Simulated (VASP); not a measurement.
# HBr in VASP: notebook

HBr is run at these levels: PBEsol; tasks: single point.

All numbers are computed with VASP 6.6.1; they aren't measurements. Logs are shortened: lines on timing, memory, paths and dates and some standing lists are left out, and cuts for length are marked.

## (1) The cell of the first run

The cell holds a slab with vacuum, 24 atoms: a = 7.916 Å, b = 6.063 Å, c = 22.894 Å, α = 90.00°, β = 90.00°, γ = 90.00°.

## (2) Single point, PBEsol

INCAR

```
  PREC = Accurate
  ENCUT = 400
  EDIFF = 1E-6
  ISMEAR = -1
  SIGMA = 0.002
  LREAL = False
  LASPH = True
  NELM = 120
  ALGO = Normal
  ISIF = 2
  LWAVE = False
  LCHARG = False
  GGA = PS
  NBANDS = 66
  GGA_COMPAT = False
  NELMDL = -8
```

KPOINTS

```
regular mesh
0
Gamma
  1 2 1
```

POSCAR

```
HBr
1.0
    7.9162890000      0.0000000000      0.0000000000
    0.0000000000      6.0630000000      0.0000000000
    0.0000000000      0.0000000000     22.8942200000
H Br
12 12
Direct
    0.0000000000      0.0000000000      0.0436791470
    0.5616520569      0.7140689428      0.0647412316
    0.1271555397      0.6150915388      0.0766962142
    0.4999943787      0.0000000000      0.0436791470
    0.4802502789      0.0371928088      0.3122753254
    0.1027627971      0.5453240970      0.2647436777
    0.6821251725      0.5366815108      0.2404100249
    1.0056227103     -0.0097971301      0.2694260822
    1.0917615565      0.0344054099      0.4269986049
    0.7109518109      0.5348507340      0.4170179198
    0.1699154743      0.5060366155      0.4170222877
    0.6672697270      0.1238000990      0.4126106939
    0.1335726879      0.0010225961      0.0875024351
    0.4999943787      0.5000000000      0.0436791470
    0.0000000000      0.5000000000      0.0436791470
    0.6357650662      0.0041728517      0.0898873165
    0.8380820862     -0.0024575293      0.2958344945
    1.0672677564      0.5213260762      0.2057724613
    0.5443712325      0.4790862609      0.1999937102
    0.3228911931     -0.0418439716      0.3001063150
    0.2171977299      0.0273461983      0.4705510823
    0.5543885525      0.5098136236      0.3779119795
    1.0488374035      0.5118588158      0.3749505334
    0.7062021106      0.0164604981      0.4714727123
```

Potentials or basis: VASP PAW PBE potentials, release 64 (H, Br).

The run is started by

```bash
$ cat potpaw_PBE.64/H/POTCAR potpaw_PBE.64/Br/POTCAR > POTCAR
$ mpirun -np 1 vasp_std > vasp.out
```

OUTCAR:

```text
PREC = Accurate
   ENCUT = 400
   EDIFF = 1E-6
   ISMEAR = -1
   LREAL = False
   LASPH = True
   NELM = 120
   ISIF = 2
   GGA = PS
   NELMDL = -8

 ion  position               nearest neighbor table
   1  0.000  0.000  0.044-  13 1.46
   2  0.562  0.714  0.065-  14 1.47
   3  0.127  0.615  0.077-  15 1.44
   4  0.500  0.000  0.044-  16 1.51
   5  0.480  0.037  0.312-  20 1.36
   6  0.103  0.545  0.265-  18 1.39
[... 16 lines left out ...]
  23  0.049  0.512  0.375-  11 1.36
  24  0.706  0.016  0.471-  12 1.53

  LATTYP: Found a simple orthorhombic cell.
 ALAT       =     6.0630000000
 B/A-ratio  =     1.3056719446
 C/A-ratio  =     3.7760547584

  Lattice vectors:

 A1 = (   0.0000000000,  -6.0630000000,   0.0000000000)
 A2 = (   7.9162890000,   0.0000000000,   0.0000000000)
 A3 = (   0.0000000000,   0.0000000000,  22.8942200000)

Analysis of symmetry for initial positions (statically):
=====================================================================
 Subroutine PRICEL returns:
 Original cell was already a primitive cell.

 Routine SETGRP: Setting up the symmetry group for a
 simple orthorhombic supercell.

 Subroutine GETGRP returns: Found  1 space group operations
 (whereof  1 operations were pure point group operations)
 out of a pool of  8 trial point group operations.

The static configuration has the point symmetry C_1 .

Analysis of symmetry for dynamics (positions and initial velocities):
=====================================================================
 Subroutine PRICEL returns:
 Original cell was already a primitive cell.

 Routine SETGRP: Setting up the symmetry group for a
 simple orthorhombic supercell.

 Subroutine GETGRP returns: Found  1 space group operations
 (whereof  1 operations were pure point group operations)
 out of a pool of  8 trial point group operations.

The dynamic configuration has the point symmetry C_1 .

 Subroutine INISYM returns: Found  1 space group operations
 (whereof  1 operations are pure point group operations),
 and found     1 'primitive' translations

----------------------------------------------------------------------------------------

                                     Primitive cell

  volume of cell :    1098.8415

  direct lattice vectors                    reciprocal lattice vectors
     7.916289000  0.000000000  0.000000000     0.126321816  0.000000000  0.000000000
     0.000000000  6.063000000  0.000000000     0.000000000  0.164934851  0.000000000
     0.000000000  0.000000000 22.894220000     0.000000000  0.000000000  0.043679147

  length of vectors
     7.916289000  6.063000000 22.894220000     0.126321816  0.164934851  0.043679147

  position of ions in fractional coordinates (direct lattice)
     0.000000000  0.000000000  0.043679147
     0.561652057  0.714068943  0.064741232
     0.127155540  0.615091539  0.076696214
     0.499994379  0.000000000  0.043679147
     0.480250279  0.037192809  0.312275325
     0.102762797  0.545324097  0.264743678
[... 16 lines left out ...]
     0.048837404  0.511858816  0.374950533
     0.706202111  0.016460498  0.471472712

  ion indices of the primitive-cell ions
   primitive index   ion index
                 1           1
                 2           2
                 3           3
                 4           4
                 5           5
                 6           6
[... 16 lines left out ...]
                23          23
                24          24

----------------------------------------------------------------------------------------

 KPOINTS: regular mesh

Automatic generation of k-mesh.
 Grid dimensions read from file:
 generate k-points for:    1    2    1

 Generating k-lattice:

  Cartesian coordinates                     Fractional coordinates (reciprocal lattice)
     0.126321816  0.000000000  0.000000000     1.000000000  0.000000000  0.000000000
     0.000000000  0.082467425  0.000000000     0.000000000  0.500000000  0.000000000
     0.000000000  0.000000000  0.043679147     0.000000000  0.000000000  1.000000000

  Length of vectors
     0.126321816  0.082467425  0.043679147

  Shift w.r.t. Gamma in fractional coordinates (k-lattice)
     0.000000000  0.000000000  0.000000000

 Subroutine IBZKPT returns following result:
 ===========================================

 Found      2 irreducible k-points:

 Following reciprocal coordinates:
            Coordinates               Weight
  0.000000  0.000000  0.000000      1.000000
  0.000000  0.500000  0.000000      1.000000
   k-points           NKPTS =      2   k-points in BZ     NKDIM =      2   number of bands    NBANDS=     66
   number of dos      NEDOS =    301   number of ions     NIONS =     24
   total plane-waves  NPLWV = 324000
   dimension x,y,z NGX =    54 NGY =   40 NGZ =  150
   dimension x,y,z NGXF=   108 NGYF=   80 NGZF=  300
   ions per type =              12  12
   NGX,Y,Z   is equivalent  to a cutoff of  11.34, 10.97, 10.89 a.u.
   NGXF,Y,Z  is equivalent  to a cutoff of  22.68, 21.94, 21.78 a.u.
 SYSTEM =  unknown system
   PREC   = accura    normal or accurate (medium, high low for compatibility)
   ISTART =      0    job   : 0-new  1-cont  2-samecut
   ICHARG =      2    charge: 1-file 2-atom 10-const
   ISPIN  =      1    spin polarized calculation?
   LNONCOLLINEAR =      F non collinear calculations
   LSORBIT =      F    spin-orbit coupling
   LASPH  =      T    aspherical Exc in radial PAW
   ENCUT  =  400.0 eV  29.40 Ry    5.42 a.u.  12.91  9.89 37.33*2*pi/ulx,y,z
   NELM   =    120;   NELMIN=  2; NELMDL= -8     # of ELM steps
   EDIFF  = 0.1E-05   stopping-criterion for ELM
   LREAL  =      F    real-space projection
   EDIFFG = 0.1E-04   stopping-criterion for IOM
   NSW    =      0    number of steps for IOM
   IBRION =     -1    ionic relax: 0-MD 1-quasi-New 2-CG
   NFREE  =      0    steps in history (QN), initial steepest desc. (CG)
   ISIF   =      2    stress and relaxation
   ISYM   =      2    0-nonsym 1-usesym 2-fastsym
   POTIM  = 0.5000    time-step for ionic-motion
   TEBEG  =    0.0;   TEEND  =   0.0 temperature during run
   PSTRESS=    0.0 pullay stress
   NELECT =      96.0000    total number of electrons
   NUPDOWN=      -1.0000    fix difference up-down
   EMIN   =  10.00;   EMAX   =-10.00  energy-range for DOS
   EFERMI =   0.00;   METHOD = LEGACY
   ISMEAR =    -1;   SIGMA  =   0.00  broadening in eV -4-tet -1-fermi 0-gaus
   EFERMI_NEDOS =   21; number of points for ismear=-14 and -15
   IALGO  =     38    algorithm
   IMIX   =      4    mixing-type and parameters
     AMIX     =   0.40;   BMIX     =  1.00
     AMIX_MAG =   1.60;   BMIX_MAG =  1.00
  volume/ion in A,a.u.               =      45.79       308.97
  Fermi-wavevector in a.u.,A,eV,Ry     =   0.726418  1.372732  7.179574  0.527684
  Thomas-Fermi vector in A             =   1.817387
   LORBIT       =      0    0 simple, 1 ext, 2 COOP (PROOUT), +10 PAW based schemes
   GGA     = PS    functional components
   LHFCALC =     F    Hartree Fock is set to
   AEXX    =    0.0000 exact exchange contribution
   IVDW    =     0    specifies the selected vdW correction
   LEPSILON=     F    determine dielectric tensor
   LRPA    =     F    only Hartree local field effects (RPA)
 non-spin polarized calculation
  energy-cutoff  :      400.00
  volume of cell :     1098.84
 maximum number of plane-waves:     20029
 NGX is ok and might be reduce to    50
   NGX = 25   NGY = 19   NGZ = 75

 number of electron      95.9999983 magnetization

 Free energy of the ion-electron system (eV)
  ---------------------------------------------------
  ext. energy  EPLUGINS =         0.00000000
  ---------------------------------------------------
  free energy    TOTEN  =       -63.96869062 eV

  energy without entropy =      -63.96869062  energy(sigma->0) =      -63.96869062

 E-fermi :  -3.6010     XC(G=0):  -4.1010

 val. band max:       -3.6507391248   @ k =   0.0000   0.0000   0.0000
 cond. band min:      -0.8007286343   @ k =   0.0000   0.0000   0.0000
 fundamental gap:      2.8500104905
 Fermi energy:        -3.6009646954

 k-point     1 :       0.0000    0.0000    0.0000
  band No.  band energies     occupation
      1     -18.9966      2.00000
      2     -18.7100      2.00000
      3     -18.6777      2.00000
      4     -18.4430      2.00000
      5     -18.4030      2.00000
      6     -18.3118      2.00000
[... 52 lines left out ...]
     59       2.2438      0.00000
     60       2.3767      0.00000

 k-point     2 :       0.0000    0.5000    0.0000
  band No.  band energies     occupation
      1     -18.9640      2.00000
      2     -18.7099      2.00000
      3     -18.5929      2.00000
      4     -18.4358      2.00000
      5     -18.3830      2.00000
      6     -18.2741      2.00000
[... 52 lines left out ...]
     59       2.4272      0.00000
     60       2.7635      0.00000
 [bands above 60 left out]

------------------------ aborting loop because EDIFF is reached ----------------------------------------

  FORCE on cell =-STRESS in cart. coord.  units (eV):
  Direction    XX          YY          ZZ          XY          YZ          ZX
  --------------------------------------------------------------------------------------
  -------------------------------------------------------------------------------------
  Total        9.1343162      4.9511977      0.0448792      1.0235586      1.0944335      0.5749293
  in kB       13.3183849      7.2191453      0.0654367      1.4924102      1.5957501      0.8382817
  external PRESSURE =       6.8676556 kB  Pullay stress =       0.0000000 kB

 VOLUME and BASIS-vectors are now :
 -----------------------------------------------------------------------------
  energy-cutoff  :      400.00
  volume of cell :     1098.84
      direct lattice vectors                 reciprocal lattice vectors
     7.916289000  0.000000000  0.000000000     0.126321816  0.000000000  0.000000000
     0.000000000  6.063000000  0.000000000     0.000000000  0.164934851  0.000000000
     0.000000000  0.000000000 22.894220000     0.000000000  0.000000000  0.043679147

 POSITION                                       TOTAL-FORCE (eV/Angst)
 -----------------------------------------------------------------------------------
      0.00000      0.00000      1.00000         0.457399     -0.049351      0.379571
      4.44620      4.32940      1.48220         0.211651     -0.298974      0.166992
      1.00660      3.72930      1.75590         0.085079      0.097537     -0.033413
      3.95810      0.00000      1.00000         0.981093      0.309392      0.951123
      3.80180      0.22550      7.14930         1.591560      0.775645      0.339715
      0.81350      3.30630      6.06110         0.407374      0.092467      1.447426
[... 16 lines left out ...]
      0.38661      3.10340      8.58420        -1.674303      0.048636     -1.504852
      5.59050      0.09980     10.79400        -0.186320      0.575055     -1.293682
 -----------------------------------------------------------------------------------
    total drift:                               -0.000504     -0.000631      0.001227

  FREE ENERGIE OF THE ION-ELECTRON SYSTEM (eV)
  ---------------------------------------------------
  free  energy   TOTEN  =       -63.9686906200 eV

  energy  without entropy=      -63.9686906200  energy(sigma->0) =      -63.96869062
```

It took 6 min on 1 thread of Intel Xeon (Emerald Rapids), shared host; peak memory 0.67 GiB.

Results:

```yaml
Free_energy: -63.9687 eV
Largest_force: 2.252 eV/Å
Band_gap_on_the_k_mesh: 2.85 eV
```

Forces in eV/Å, atoms in the order of the input:
```
H    0.457 -0.049  0.380
H    0.212 -0.299  0.167
H    0.085  0.098 -0.033
H    0.981  0.309  0.951
H    1.592  0.776  0.340
H    0.407  0.092  1.447
H   -0.628 -0.178 -0.479
H   -0.615  0.119  0.104
H   -0.482  0.009 -0.467
H   -1.476 -0.107 -0.992
H    1.598 -0.055  1.567
H    0.221 -0.539  1.380
Br  -0.020  0.118 -0.075
Br  -0.457 -0.324 -0.433
Br  -0.467 -0.144 -0.292
Br  -0.812  0.296 -0.789
Br   0.552 -0.052 -0.276
Br  -0.431 -0.114 -1.420
Br   0.737  0.158  0.583
Br  -1.639 -0.766 -0.294
Br   0.475 -0.013  0.475
Br   1.571  0.041  0.953
Br  -1.674  0.049 -1.505
Br  -0.186  0.575 -1.294
```

Levels at points of the mesh, in eV from the valence-band top:
| k point | band 44 | band 45 | band 46 | band 47 | band 48 | band 49 | band 50 | band 51 | band 52 | band 53 |
| --- | --- | --- | --- | --- | --- | --- | --- | --- | --- | --- |
| (0.00, 0.00, 0.00) | -0.92 | -0.68 | -0.51 | -0.37 | 0.00 | 2.85 | 3.42 | 3.77 | 4.07 | 4.31 |
| (0.00, 0.50, 0.00) | -0.94 | -0.87 | -0.75 | -0.48 | -0.29 | 3.11 | 3.69 | 3.72 | 4.28 | 4.32 |

Caveat: the k points lie up to 0.79 Å⁻¹ apart; the atoms stand as in a frame of molecular dynamics; there is no dipole correction, which matters where the two faces differ; the PAW data sets were made with another functional, which shifts forces and pressure a little.

## (3) Single point, PBEsol

INCAR

```
PREC = Accurate
ENCUT = 400
EDIFF = 1E-6
ISMEAR = -1
SIGMA = 0.002
LREAL = False
LASPH = True
NELM = 120
ALGO = Normal
ISIF = 2
LWAVE = False
LCHARG = True
GGA = PS
LELF = True
LVHAR = True
NBANDS = 66
GGA_COMPAT = False
NELMDL = -8
```

KPOINTS is that of step 2.

POSCAR

```
HBr
1.0
    7.9162890000      0.0000000000      0.0000000000
    0.0000000000      6.0630000000      0.0000000000
    0.0000000000      0.0000000000     22.8942200000
H Br
12 12
Direct
    0.0000000000      0.0000000000      0.0436791470
    0.6214654366      0.6876793667      0.0416742741
    0.0992384184      0.7011875309      0.0575254366
    0.4999943787      0.0000000000      0.0436791470
    0.4896738863      0.0624773215      0.3172722198
    0.1736167035      0.5284182748      0.2559772729
    0.5366024409      0.6313871021      0.2455641642
    0.9648460282      0.0161636154      0.2474642071
    1.1180870228      0.0768431470      0.4179002386
    0.6642632678      0.5901533894      0.4289816382
    0.1955588029      0.4478476002      0.4090290038
    0.5802466282      0.0591786244      0.4277498862
    0.1303135851      0.0081477816      0.0875897934
    0.4999943787      0.5000000000      0.0436791470
    0.0000000000      0.5000000000      0.0436791470
    0.6324680668     -0.0003793502      0.0914816054
    0.8391937182     -0.0105723239      0.2941965265
    1.0623538378      0.5214745176      0.2073230711
    0.5449523129      0.4669965364      0.1992773722
    0.3180783319     -0.0372422893      0.3002286167
    0.2092394555      0.0448127989      0.4689218501
    0.5593277355      0.5174171202      0.3783880822
    1.0542566094      0.5052119413      0.3745137419
    0.7067200301      0.0199076365      0.4709310909
```

Potentials or basis: VASP PAW PBE potentials, release 64 (H, Br).

The run is started by

```bash
$ cat potpaw_PBE.64/H/POTCAR potpaw_PBE.64/Br/POTCAR > POTCAR
$ mpirun -np 1 vasp_std > vasp.out
```

OUTCAR:

```text
PREC = Accurate
   ENCUT = 400
   EDIFF = 1E-6
   ISMEAR = -1
   LREAL = False
   LASPH = True
   NELM = 120
   ISIF = 2
   GGA = PS
   NELMDL = -8

 ion  position               nearest neighbor table
   1  0.000  0.000  0.044-  13 1.44
   2  0.621  0.688  0.042-  14 1.49
   3  0.099  0.701  0.058-  15 1.49
   4  0.500  0.000  0.044-  16 1.52
   5  0.490  0.062  0.317-  20 1.54
   6  0.174  0.528  0.256-  18 1.42
[... 16 lines left out ...]
  23  0.054  0.505  0.375-  11 1.41
  24  0.707  0.020  0.471-  12 1.43

[... 346 lines left out ...]
  Total        5.2070051      3.1553008     -0.4069748     -2.5314717     -1.3532691      0.6454461
  in kB        7.5921281      4.6006193     -0.5933939     -3.6910387     -1.9731481      0.9410994
  external PRESSURE =       3.8664512 kB  Pullay stress =       0.0000000 kB

 VOLUME and BASIS-vectors are now :
 -----------------------------------------------------------------------------
  energy-cutoff  :      400.00
  volume of cell :     1098.84
      direct lattice vectors                 reciprocal lattice vectors
     7.916289000  0.000000000  0.000000000     0.126321816  0.000000000  0.000000000
     0.000000000  6.063000000  0.000000000     0.000000000  0.164934851  0.000000000
     0.000000000  0.000000000 22.894220000     0.000000000  0.000000000  0.043679147

 POSITION                                       TOTAL-FORCE (eV/Angst)
 -----------------------------------------------------------------------------------
      0.00000      0.00000      1.00000         0.071547      0.212408      0.110886
      4.91970      4.16940      0.95410        -0.447640     -0.734728      0.173338
      0.78560      4.25130      1.31700        -0.045434     -0.445347      0.073498
      3.95810      0.00000      1.00000         1.069240      0.123033      1.164560
      3.87640      0.37880      7.26370        -1.693259     -0.641861     -0.564322
      1.37440      3.20380      5.86040         0.217569     -0.028236      0.360373
[... 16 lines left out ...]
      0.42951      3.06310      8.57420        -0.452336      0.167639     -0.398570
      5.59460      0.12070     10.78160         0.195612     -0.186112      0.166867
 -----------------------------------------------------------------------------------
    total drift:                                0.000550      0.000255      0.002121

  FREE ENERGIE OF THE ION-ELECTRON SYSTEM (eV)
  ---------------------------------------------------
  free  energy   TOTEN  =       -64.2240470466 eV

  energy  without entropy=      -64.2240470466  energy(sigma->0) =      -64.22404705
```

It took 5.7 min on 1 thread of Intel Xeon (Emerald Rapids), shared host; peak memory 0.69 GiB.

Results:

- Free energy: -64.2240 eV
- Largest force: 1.988 eV/Å
- Band gap on the k mesh: 3.05 eV

Forces on the atoms (eV/Å):
```
H    0.072  0.212  0.111
H   -0.448 -0.735  0.173
H   -0.045 -0.445  0.073
H    1.069  0.123  1.165
H   -1.693 -0.642 -0.564
H    0.218 -0.028  0.360
H    0.030 -0.205 -0.218
H   -0.589 -0.018  0.471
H   -0.752  0.135 -1.169
H   -0.557 -0.235 -0.766
H    0.470 -0.106  0.400
H   -0.169  0.084 -0.084
Br   0.198  0.143  0.072
Br   0.175  0.459 -0.504
Br  -0.234  0.112 -0.257
Br  -0.817  0.128 -0.950
Br   0.469  0.022 -0.520
Br  -0.257  0.022 -0.368
Br   0.037  0.217  0.314
Br   1.778  0.708  0.537
Br   0.779 -0.185  1.206
Br   0.523  0.253  0.751
Br  -0.452  0.168 -0.399
Br   0.196 -0.186  0.167
```

Levels at points of the mesh, in eV from the valence-band top:
```csv
k point,band 45,band 46,band 47,band 48,band 49,band 50,band 51,band 52
"(0.00, 0.00, 0.00)",-0.49,-0.43,-0.28,0.00,3.05,3.80,4.00,4.35
"(0.00, 0.50, 0.00)",-0.62,-0.42,-0.27,-0.25,3.37,3.87,4.10,4.35
```

Caveat: the k points lie up to 0.79 Å⁻¹ apart; the atoms stand as in a frame of molecular dynamics; there is no dipole correction, which matters where the two faces differ; the PAW data sets were made with another functional, which shifts forces and pressure a little.

(Continued in part 2 of 2.)
